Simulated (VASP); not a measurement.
# ZrSiRu (P-62m) in VASP: further runs

ZrSiRu is run at these levels: PBEsol; tasks: relaxation of shape and atoms at fixed volume, single point.

All numbers are computed with VASP 6.6.1; they aren't measurements. Logs are shortened: lines on timing, memory, paths and dates and some standing lists are left out, and cuts for length are marked.

## 1. The cell of the first run

Symmetry: P-62m, No. 189, hexagonal system. The conventional cell has a = 6.505 Å, b = 6.505 Å, c = 3.598 Å, α = 90.00°, β = 90.00°, γ = 120.00°. Within 3.6 Å of Zr (site symmetry m2m) lie 5 Si at 2.66 to 2.70 Å and 6 Ru at 2.85 to 2.96 Å and 6 Zr at 3.39 to 3.60 Å. Within 3.2 Å of Si (site symmetry -62m) lie 6 Ru at 2.40 Å and 3 Zr at 2.70 Å. Si (site symmetry -6) has 3 Ru at 2.51 Å and 6 Zr at 2.66 Å within 3.3 Å. Ru (site symmetry m2m) has 4 Si at 2.40 to 2.51 Å and 2 Ru at 2.76 Å and 6 Zr at 2.85 to 2.96 Å within 3.2 Å.

## 2. Relaxation of shape and atoms at fixed volume, PBEsol (14.65 Å³/atom)

File INCAR:

```
SYSTEM = ZrSiRu
  PREC = Accurate
  ENCUT = 600
  EDIFF = 1E-6
  ISMEAR = 0
  SIGMA = 0.1
  LREAL = .False.
  LASPH = .True.
  NELM = 80
  ALGO = Fast
  ISIF = 4
  LWAVE = .False.
  LCHARG = .False.
  GGA = PS
  IBRION = 2
  NSW = 50
  EDIFFG = -0.01
```

File KPOINTS:

```
Automatic mesh
0
Gamma
  6 6 10
  0 0 0
```

File POSCAR:

```
ZrSiRu
1.0
    6.5050630656      0.0000000000      0.0000000000
   -3.2525315328      5.6335498680      0.0000000000
    0.0000000000      0.0000000000      3.5980008276
Zr Si Ru
3 3 3
Direct
    0.5855187979      0.0000000000      0.5000000000
    0.4144812021      0.4144812021      0.5000000000
    0.0000000000      0.5855187979      0.5000000000
    0.0000000000      0.0000000000      0.5000000000
    0.3333333333      0.6666666667      0.0000000000
    0.6666666667      0.3333333333      0.0000000000
    0.2449014969      0.0000000000      0.0000000000
    0.7550985031      0.7550985031      0.0000000000
    0.0000000000      0.2449014969      0.0000000000
```

Potentials or basis: VASP PAW PBE potentials, release 64 (Zr_sv, Si, Ru_pv).

The run is started by

```sh
$ cat potpaw_PBE.64/Zr_sv/POTCAR potpaw_PBE.64/Si/POTCAR potpaw_PBE.64/Ru_pv/POTCAR > POTCAR
$ mpirun -np 1 vasp_std > vasp.out
```

OUTCAR:

```text
SYSTEM = ZrSiRu
   PREC = Accurate
   ENCUT = 600
   EDIFF = 1E-6
   ISMEAR = 0
   LREAL = .False.
   LASPH = .True.
   NELM = 80
   ISIF = 4
   GGA = PS
   IBRION = 2
   NSW = 50
   EDIFFG = -0.01

 ion  position               nearest neighbor table
   1  0.586  0.000  0.500-   6 2.66   6 2.66   5 2.66   5 2.66   4 2.70   7 2.85   7 2.85   9 2.96
                             8 2.96   8 2.96   9 2.96   3 3.39   2 3.39   2 3.39   3 3.39
   2  0.414  0.414  0.500-   5 2.66   5 2.66   6 2.66   6 2.66   4 2.70   8 2.85   8 2.85   7 2.96
                             7 2.96   9 2.96   9 2.96   1 3.39   1 3.39   3 3.39   3 3.39
   3  0.000  0.586  0.500-   5 2.66   5 2.66   6 2.66   6 2.66   4 2.70   9 2.85   9 2.85   7 2.96
                             7 2.96   8 2.96   8 2.96   1 3.39   1 3.39   2 3.39   2 3.39
   4  0.000  0.000  0.500-   8 2.40   9 2.40   8 2.40   9 2.40   7 2.40   7 2.40   2 2.70   3 2.70
                             1 2.70
   5  0.333  0.667  0.000-   7 2.51   9 2.51   8 2.51   3 2.66   3 2.66   1 2.66   1 2.66   2 2.66
                             2 2.66
   6  0.667  0.333  0.000-   9 2.51   7 2.51   8 2.51   1 2.66   1 2.66   3 2.66   3 2.66   2 2.66
                             2 2.66
   7  0.245  0.000  0.000-   4 2.40   4 2.40   5 2.51   6 2.51   9 2.76   8 2.76   1 2.85   1 2.85
                             2 2.96   2 2.96   3 2.96   3 2.96
   8  0.755  0.755  0.000-   4 2.40   4 2.40   6 2.51   5 2.51   9 2.76   7 2.76   2 2.85   2 2.85
                             1 2.96   1 2.96   3 2.96   3 2.96
   9  0.000  0.245  0.000-   4 2.40   4 2.40   6 2.51   5 2.51   8 2.76   7 2.76   3 2.85   3 2.85
                             1 2.96   1 2.96   2 2.96   2 2.96

  LATTYP: Found a hexagonal cell.
 ALAT       =     6.5050630656
 C/A-ratio  =     0.5531077549

  Lattice vectors:

 A1 = (   6.5050630656,   0.0000000000,   0.0000000000)
 A2 = (  -3.2525315328,   5.6335498680,   0.0000000000)
 A3 = (   0.0000000000,   0.0000000000,   3.5980008276)

Analysis of symmetry for initial positions (statically):
=====================================================================
 Subroutine PRICEL returns:
 Original cell was already a primitive cell.

 Routine SETGRP: Setting up the symmetry group for a
 hexagonal supercell.

 Subroutine GETGRP returns: Found 12 space group operations
 (whereof 12 operations were pure point group operations)
 out of a pool of 24 trial point group operations.

The static configuration has the point symmetry D_3h.

Analysis of symmetry for dynamics (positions and initial velocities):
=====================================================================
 Subroutine PRICEL returns:
 Original cell was already a primitive cell.

 Routine SETGRP: Setting up the symmetry group for a
 hexagonal supercell.

 Subroutine GETGRP returns: Found 12 space group operations
 (whereof 12 operations were pure point group operations)
 out of a pool of 24 trial point group operations.

The dynamic configuration has the point symmetry D_3h.

 Subroutine INISYM returns: Found 12 space group operations
 (whereof 12 operations are pure point group operations),
 and found     1 'primitive' translations

----------------------------------------------------------------------------------------

                                     Primitive cell

  volume of cell :     131.8545

  direct lattice vectors                    reciprocal lattice vectors
     6.505063066  0.000000000  0.000000000     0.153726411  0.088753985  0.000000000
    -3.252531533  5.633549868  0.000000000     0.000000000  0.177507970  0.000000000
     0.000000000  0.000000000  3.598000828     0.000000000  0.000000000  0.277932121

  length of vectors
     6.505063066  6.505063066  3.598000828     0.177507970  0.177507970  0.277932121

  position of ions in fractional coordinates (direct lattice)
     0.585518798  0.000000000  0.500000000
     0.414481202  0.414481202  0.500000000
     0.000000000  0.585518798  0.500000000
     0.000000000  0.000000000  0.500000000
[... 51 lines left out ...]
   NELECT =      90.0000    total number of electrons
   NUPDOWN=      -1.0000    fix difference up-down
   EMIN   =  10.00;   EMAX   =-10.00  energy-range for DOS
   EFERMI =   0.00;   METHOD = LEGACY
   ISMEAR =     0;   SIGMA  =   0.10  broadening in eV -4-tet -1-fermi 0-gaus
   EFERMI_NEDOS =   21; number of points for ismear=-14 and -15
   IALGO  =     68    algorithm
   IMIX   =      4    mixing-type and parameters
     AMIX     =   0.40;   BMIX     =  1.00
     AMIX_MAG =   1.60;   BMIX_MAG =  1.00
  volume/ion in A,a.u.               =      14.65        98.87
  Fermi-wavevector in a.u.,A,eV,Ry     =   1.441421  2.723890 28.268730  2.077693
  Thomas-Fermi vector in A             =   2.560055
   LORBIT       =      0    0 simple, 1 ext, 2 COOP (PROOUT), +10 PAW based schemes
   GGA     = PS    functional components
   LHFCALC =     F    Hartree Fock is set to
   AEXX    =    0.0000 exact exchange contribution
   IVDW    =     0    specifies the selected vdW correction
   LEPSILON=     F    determine dielectric tensor
   LRPA    =     F    only Hartree local field effects (RPA)
 conjugate gradient relaxation of ions
 non-spin polarized calculation
 RMM-DIIS sequential band-by-band and
 Gauss-broadening in eV      SIGMA  =   0.10
  energy-cutoff  :      600.00
  volume of cell :      131.85
 maximum number of plane-waves:      4431
 NGX is ok and might be reduce to    54
   NGX = 25   NGY = 25   NGZ = 15

--------------------------------------- Ionic step        1  -------------------------------------------

 number of electron      90.0000005 magnetization

 Free energy of the ion-electron system (eV)
  ---------------------------------------------------
  ext. energy  EPLUGINS =         0.00000000
  ---------------------------------------------------
  free energy    TOTEN  =       -83.44929666 eV

  energy without entropy =      -83.41799913  energy(sigma->0) =      -83.43364790

------------------------ aborting loop because EDIFF is reached ----------------------------------------

  FORCE on cell =-STRESS in cart. coord.  units (eV):
  Direction    XX          YY          ZZ          XY          YZ          ZX
  --------------------------------------------------------------------------------------
  -------------------------------------------------------------------------------------
  Total       12.3348646     12.3348646     11.9414740      0.0000000     -0.0000000      0.0000000
  in kB      149.8821986    149.8821986    145.1020700      0.0000000     -0.0000000      0.0000000
  external PRESSURE =     148.2888224 kB  Pullay stress =       0.0000000 kB
[... 114 lines left out ...]
  energy  without entropy=      -83.4187282193  energy(sigma->0) =      -83.43445740

--------------------------------------- Ionic step        4  -------------------------------------------

 number of electron      90.0000004 magnetization

 Free energy of the ion-electron system (eV)
  ---------------------------------------------------
  ext. energy  EPLUGINS =         0.00000000
  ---------------------------------------------------
  free energy    TOTEN  =       -83.45024528 eV

  energy without entropy =      -83.41872757  energy(sigma->0) =      -83.43448643

 E-fermi :  12.0250     XC(G=0): -12.8228

 val. band max:       12.0202644016   @ k =   0.3333   0.1667   0.4000
 cond. band min:      12.0399097000   @ k =   0.3333   0.0000   0.4000
 fundamental gap:      0.0196452984
 Fermi energy:        12.0250151385

 k-point     1 :       0.0000    0.0000    0.0000
  band No.  band energies     occupation
      1     -36.4230      2.00000
      2     -36.3853      2.00000
      3     -36.3853      2.00000
      4     -30.8390      2.00000
      5     -30.6356      2.00000
      6     -30.6356      2.00000
[... 1357 lines left out ...]
     53      14.6755      0.00000
     54      14.8054      0.00000

 [... further k-points ...]

------------------------ aborting loop because EDIFF is reached ----------------------------------------

  FORCE on cell =-STRESS in cart. coord.  units (eV):
  Direction    XX          YY          ZZ          XY          YZ          ZX
  --------------------------------------------------------------------------------------
  -------------------------------------------------------------------------------------
  Total       12.1540927     12.1540927     12.1127839      0.0000000      0.0000000      0.0000000
  in kB      147.6856211    147.6856211    147.1836740      0.0000000      0.0000000      0.0000000
  external PRESSURE =     147.5183054 kB  Pullay stress =       0.0000000 kB
[... 24 lines left out ...]
  FREE ENERGIE OF THE ION-ELECTRON SYSTEM (eV)
  ---------------------------------------------------
  free  energy   TOTEN  =       -83.4502452810 eV

  energy  without entropy=      -83.4187275703  energy(sigma->0) =      -83.43448643

 reached required accuracy - stopping structural energy minimisation
```

Wall time 17 min (1 thread of Intel Xeon Platinum 8488C (Sapphire Rapids), shared host); peak memory 0.51 GiB.

What came out:

| Item | Value |
| --- | --- |
| Free energy | -83.4502 eV |
| Energy gained by relaxing | 0.1 meV/atom |
| Ionic steps | 4 |
| Pressure after relaxing | 14.8 GPa |
| Largest force after relaxing | 0.010 eV/Å |
| Band gap on the k mesh | zero (bands 45 and 46 overlap by 1.44 eV) |

Forces in eV/Å, atoms in the order of the input:
```
Zr   0.010  0.000  0.000
Zr  -0.005 -0.008  0.000
Zr  -0.005  0.008  0.000
Si   0.000  0.000  0.000
Si   0.000  0.000  0.000
Si   0.000  0.000  0.000
Ru  -0.002  0.000  0.000
Ru   0.001  0.002  0.000
Ru   0.001 -0.002  0.000
```

The path:
```csv
step,energy change (eV),largest force (eV/Å),pressure (GPa),volume (Å³)
1,0.0000,0.1019,14.83,131.85
2,-0.0009,0.0333,14.74,131.85
3,-0.0009,0.0112,14.76,131.85
4,-0.0009,0.0095,14.75,131.85
```

Final structure:
```
Zr Si Ru
1.0
     6.51063    0.00000    0.00000
    -3.25532    5.63837    0.00000
     0.00000    0.00000    3.59185
Zr Si Ru
3 3 3
Direct
  0.58546 0.00000 0.50000
  0.41454 0.41454 0.50000
  0.00000 0.58546 0.50000
  0.00000 0.00000 0.50000
  0.33333 0.66667 0.00000
  0.66667 0.33333 0.00000
  0.24549 0.00000 0.00000
  0.75451 0.75451 0.00000
  0.00000 0.24549 0.00000
```

Levels at points of the mesh, in eV from the Fermi level:
```
           k point  band 41  band 42  band 43  band 44  band 45  band 46  band 47  band 48  band 49  band 50
(0.00, 0.00, 0.00)    -1.68    -1.68    -0.21     0.22     0.22     0.44     0.65     0.65     1.21     1.21
(0.50, 0.00, 0.00)    -1.31    -1.17    -1.15    -0.73    -0.29     0.18     0.58     0.83     1.24     1.42
(0.00, 0.00, 0.50)    -1.40    -1.14    -1.09    -0.91    -0.91    -0.39    -0.39     0.76     1.52     1.52
(0.50, 0.00, 0.50)    -1.80    -1.50    -1.35    -1.24    -1.08    -0.59    -0.54     0.73     1.82     2.38
```

Caveat: the PAW data sets were made with another functional, which shifts forces and pressure a little.

## 3. Single point, PBEsol (15.12 Å³/atom)

This run uses another cell than the first one, of 15.12 Å³/atom.

File INCAR:

```
  PREC = Accurate
  ENCUT = 520
  EDIFF = 1E-6
  ISMEAR = 0
  SIGMA = 0.1
  LREAL = F
  LASPH = T
  NELM = 100
  ALGO = Fast
  ISIF = 2
  LWAVE = F
  LCHARG = F
  GGA = PS
  NBANDS = 55
```

File KPOINTS:

```
regular mesh
0
Gamma
  6 6 10
```

POSCAR: that of step 2 with these lines changed.

```diff
@@ -2,5 +2,5 @@
 1.0
-    6.5050630656      0.0000000000      0.0000000000
-   -3.2525315328      5.6335498680      0.0000000000
-    0.0000000000      0.0000000000      3.5980008276
+    6.5735424460      0.0000000000      0.0000000000
+   -3.2867712230      5.6928547511      0.0000000000
+    0.0000000000      0.0000000000      3.6358773039
 Zr Si Ru
```

Potentials or basis: VASP PAW PBE potentials, release 64 (Zr_sv, Si, Ru_pv).

The run is started by

```sh
$ cat potpaw_PBE.64/Zr_sv/POTCAR potpaw_PBE.64/Si/POTCAR potpaw_PBE.64/Ru_pv/POTCAR > POTCAR
$ mpirun -np 1 vasp_std > vasp.out
```

Wall time 18 min (1 thread of Intel Xeon 8259CL, shared host); peak memory 0.42 GiB.

The run converged. Its results:

* Free energy: -83.7326 eV
* Pressure: 6.9 GPa
* Largest force: 0.005 eV/Å
* Band gap on the k mesh: zero (bands 45 and 46 overlap by 1.40 eV)

Forces on the atoms (eV/Å):
```
Zr   0.000  0.000  0.000
Zr   0.000  0.000  0.000
Zr   0.000  0.000  0.000
Si   0.000  0.000  0.000
Si   0.000  0.000  0.000
Si   0.000  0.000  0.000
Ru   0.005  0.000  0.000
Ru  -0.002 -0.004  0.000
Ru  -0.002  0.004  0.000
```

Levels at points of the mesh, in eV from the Fermi level:
```tsv
k point	band 42	band 43	band 44	band 45	band 46	band 47	band 48	band 49
(0.00, 0.00, 0.00)	-1.60	-0.18	0.24	0.24	0.37	0.62	0.63	1.19
(0.50, 0.00, 0.00)	-1.13	-1.08	-0.73	-0.24	0.17	0.58	0.81	1.23
(0.00, 0.00, 0.50)	-1.12	-1.03	-0.87	-0.87	-0.37	-0.37	0.74	1.51
(0.50, 0.00, 0.50)	-1.46	-1.27	-1.17	-1.05	-0.58	-0.53	0.73	1.77
```

Caveat: the cell stands under pressure; the PAW data sets were made with another functional, which shifts forces and pressure a little.

## 4. Single point, PBEsol

This run uses another cell than the first one, of 15.59 Å³/atom.

File INCAR:

```
SYSTEM = ZrSiRu
ALGO = Fast
EDIFF = 1E-6
ENCUT = 520
GGA = PS
ISIF = 2
ISMEAR = 0
LASPH = .TRUE.
LCHARG = .FALSE.
LREAL = .FALSE.
LWAVE = .FALSE.
NBANDS = 55
NELM = 60
PREC = Accurate
SIGMA = 0.1
```

File KPOINTS:

```
k-points
0
G
  6 6 10
  0 0 0
```

File POSCAR:

```
ZrSiRu
1.0
    6.6347837231      0.0000000000      0.0000000000
   -3.3173918615      5.7458912528      0.0000000000
    0.0000000000      0.0000000000      3.6794498408
Zr Si Ru
3 3 3
Direct
    0.5854633798      0.0000000000      0.5000000000
    0.4145366202      0.4145366202      0.5000000000
    0.0000000000      0.5854633798      0.5000000000
    0.0000000000      0.0000000000      0.5000000000
    0.3333333333      0.6666666667      0.0000000000
    0.6666666667      0.3333333333      0.0000000000
    0.2443416637      0.0000000000      0.0000000000
    0.7556583363      0.7556583363      0.0000000000
    0.0000000000      0.2443416637      0.0000000000
```

The run is started by

```sh
$ cat potpaw_PBE.64/Zr_sv/POTCAR potpaw_PBE.64/Si/POTCAR potpaw_PBE.64/Ru_pv/POTCAR > POTCAR
$ mpirun -np 1 vasp_std > vasp.out
```

It took 17 min on 1 thread of Intel Xeon 8259CL, shared host; peak memory 0.42 GiB.

It converged, with:

```yaml
Free_energy: -83.8251 eV
Pressure: 0.2 GPa
Largest_force: 0.005 eV/Å
Band_gap_on_the_k_mesh: zero (bands 45 and 46 overlap by 1.35 eV)
```

Forces on the atoms (eV/Å):
```
Zr   0.000  0.000  0.000
Zr   0.000  0.000  0.000
Zr   0.000  0.000  0.000
Si   0.000  0.000  0.000
Si   0.000  0.000  0.000
Si   0.000  0.000  0.000
Ru   0.005  0.000  0.000
Ru  -0.002 -0.004  0.000
Ru  -0.002  0.004  0.000
```

Levels at points of the mesh, in eV from the Fermi level:
```csv
k point,band 41,band 42,band 43,band 44,band 45,band 46,band 47,band 48,band 49,band 50
"(0.00, 0.00, 0.00)",-1.52,-1.52,-0.15,0.26,0.26,0.31,0.60,0.62,1.18,1.18
"(0.50, 0.00, 0.00)",-1.26,-1.09,-1.01,-0.72,-0.20,0.17,0.57,0.78,1.21,1.37
"(0.00, 0.00, 0.50)",-1.30,-1.10,-0.97,-0.84,-0.84,-0.35,-0.35,0.73,1.49,1.49
"(0.50, 0.00, 0.50)",-1.63,-1.41,-1.20,-1.10,-1.02,-0.56,-0.51,0.73,1.72,2.25
```

Caveat: the PAW data sets were made with another functional, which shifts forces and pressure a little.

## 5. Single point, PBEsol (16.05 Å³/atom)

This run uses another cell than the first one, of 16.05 Å³/atom.

File INCAR:

```
PREC = Accurate ; ENCUT = 520
EDIFF = 1E-6 ; ISMEAR = 0
SIGMA = 0.1 ; LREAL = F
LASPH = T ; NELM = 100
ALGO = Fast ; ISIF = 2
LWAVE = F ; LCHARG = F
GGA = PS ; NBANDS = 55
```

File KPOINTS:

```
regular mesh
0
Gamma
  6 6 10
```

File POSCAR:

```
ZrSiRu
1.0
    6.6957514818      0.0000000000      0.0000000000
   -3.3478757409      5.7986908807      0.0000000000
    0.0000000000      0.0000000000      3.7211313526
Zr Si Ru
3 3 3
Direct
    0.5854866564      0.0000000000      0.5000000000
    0.4145133436      0.4145133436      0.5000000000
    0.0000000000      0.5854866564      0.5000000000
    0.0000000000      0.0000000000      0.5000000000
    0.3333333333      0.6666666667      0.0000000000
    0.6666666667      0.3333333333      0.0000000000
    0.2437802042      0.0000000000      0.0000000000
    0.7562197958      0.7562197958      0.0000000000
    0.0000000000      0.2437802042      0.0000000000
```

The run is started by

```sh
$ cat potpaw_PBE.64/Zr_sv/POTCAR potpaw_PBE.64/Si/POTCAR potpaw_PBE.64/Ru_pv/POTCAR > POTCAR
$ mpirun -np 1 vasp_std > vasp.out
```

It took 19 min on 1 thread of Intel Xeon 8259CL, shared host; peak memory 0.43 GiB.

The run converged. Its results:

* Free energy: -83.7540 eV
* Pressure: -5.6 GPa
* Band gap on the k mesh: zero (bands 45 and 46 overlap by 1.31 eV)

Forces in eV/Å, atoms in the order of the input:
```
Zr   0.001  0.000  0.000
Zr   0.000  0.000  0.000
Zr   0.000  0.000  0.000
Si   0.000  0.000  0.000
Si   0.000  0.000  0.000
Si   0.000  0.000  0.000
Ru   0.003  0.000  0.000
Ru  -0.001 -0.002  0.000
Ru  -0.001  0.002  0.000
```

Levels at points of the mesh, in eV from the Fermi level:
| k point | band 41 | band 42 | band 43 | band 44 | band 45 | band 46 | band 47 | band 48 | band 49 | band 50 |
| --- | --- | --- | --- | --- | --- | --- | --- | --- | --- | --- |
| (0.00, 0.00, 0.00) | -1.45 | -1.45 | -0.12 | 0.25 | 0.27 | 0.27 | 0.57 | 0.60 | 1.16 | 1.16 |
| (0.50, 0.00, 0.00) | -1.24 | -1.06 | -0.95 | -0.71 | -0.16 | 0.17 | 0.56 | 0.75 | 1.19 | 1.34 |
| (0.00, 0.00, 0.50) | -1.25 | -1.07 | -0.92 | -0.81 | -0.81 | -0.33 | -0.33 | 0.71 | 1.47 | 1.47 |
| (0.50, 0.00, 0.50) | -1.56 | -1.37 | -1.13 | -1.04 | -0.99 | -0.55 | -0.50 | 0.73 | 1.67 | 2.18 |

Caveat: the cell stands under tension; the PAW data sets were made with another functional, which shifts forces and pressure a little.

## 6. Overview

```tsv
task	cell	cutoff (eV)	gap on the mesh (eV)	pressure (GPa)
relaxation of shape and atoms at fixed volume	relaxed from a = 6.505, b = 6.505, c = 3.598 Å, angles 90.0, 90.0, 120.0°, 9 atoms, atomic positions A	600	none	14.8
single point	a = 6.574, b = 6.574, c = 3.636 Å, angles 90.0, 90.0, 120.0°, 9 atoms, atomic positions A	520	none	6.9
single point	a = 6.635, b = 6.635, c = 3.679 Å, angles 90.0, 90.0, 120.0°, 9 atoms, atomic positions B	520	none	0.2
single point	a = 6.696, b = 6.696, c = 3.721 Å, angles 90.0, 90.0, 120.0°, 9 atoms, atomic positions C	520	none	-5.6
```

Alike in all rows: level PBEsol; potentials or basis VASP PAW PBE potentials, release 64 (Zr_sv, Si, Ru_pv); no spin polarisation; k mesh 6 × 6 × 10; smearing gaussian 0.1 eV.

Caveats: the PAW data sets were made with another functional, which shifts forces and pressure a little; the cell stands under pressure (at least some runs); the cell stands under tension (at least some runs).

Absolute energies hang on the potentials; compare differences alone.

The gap in the log of VASP goes by the Fermi energy; the results here count the filled bands.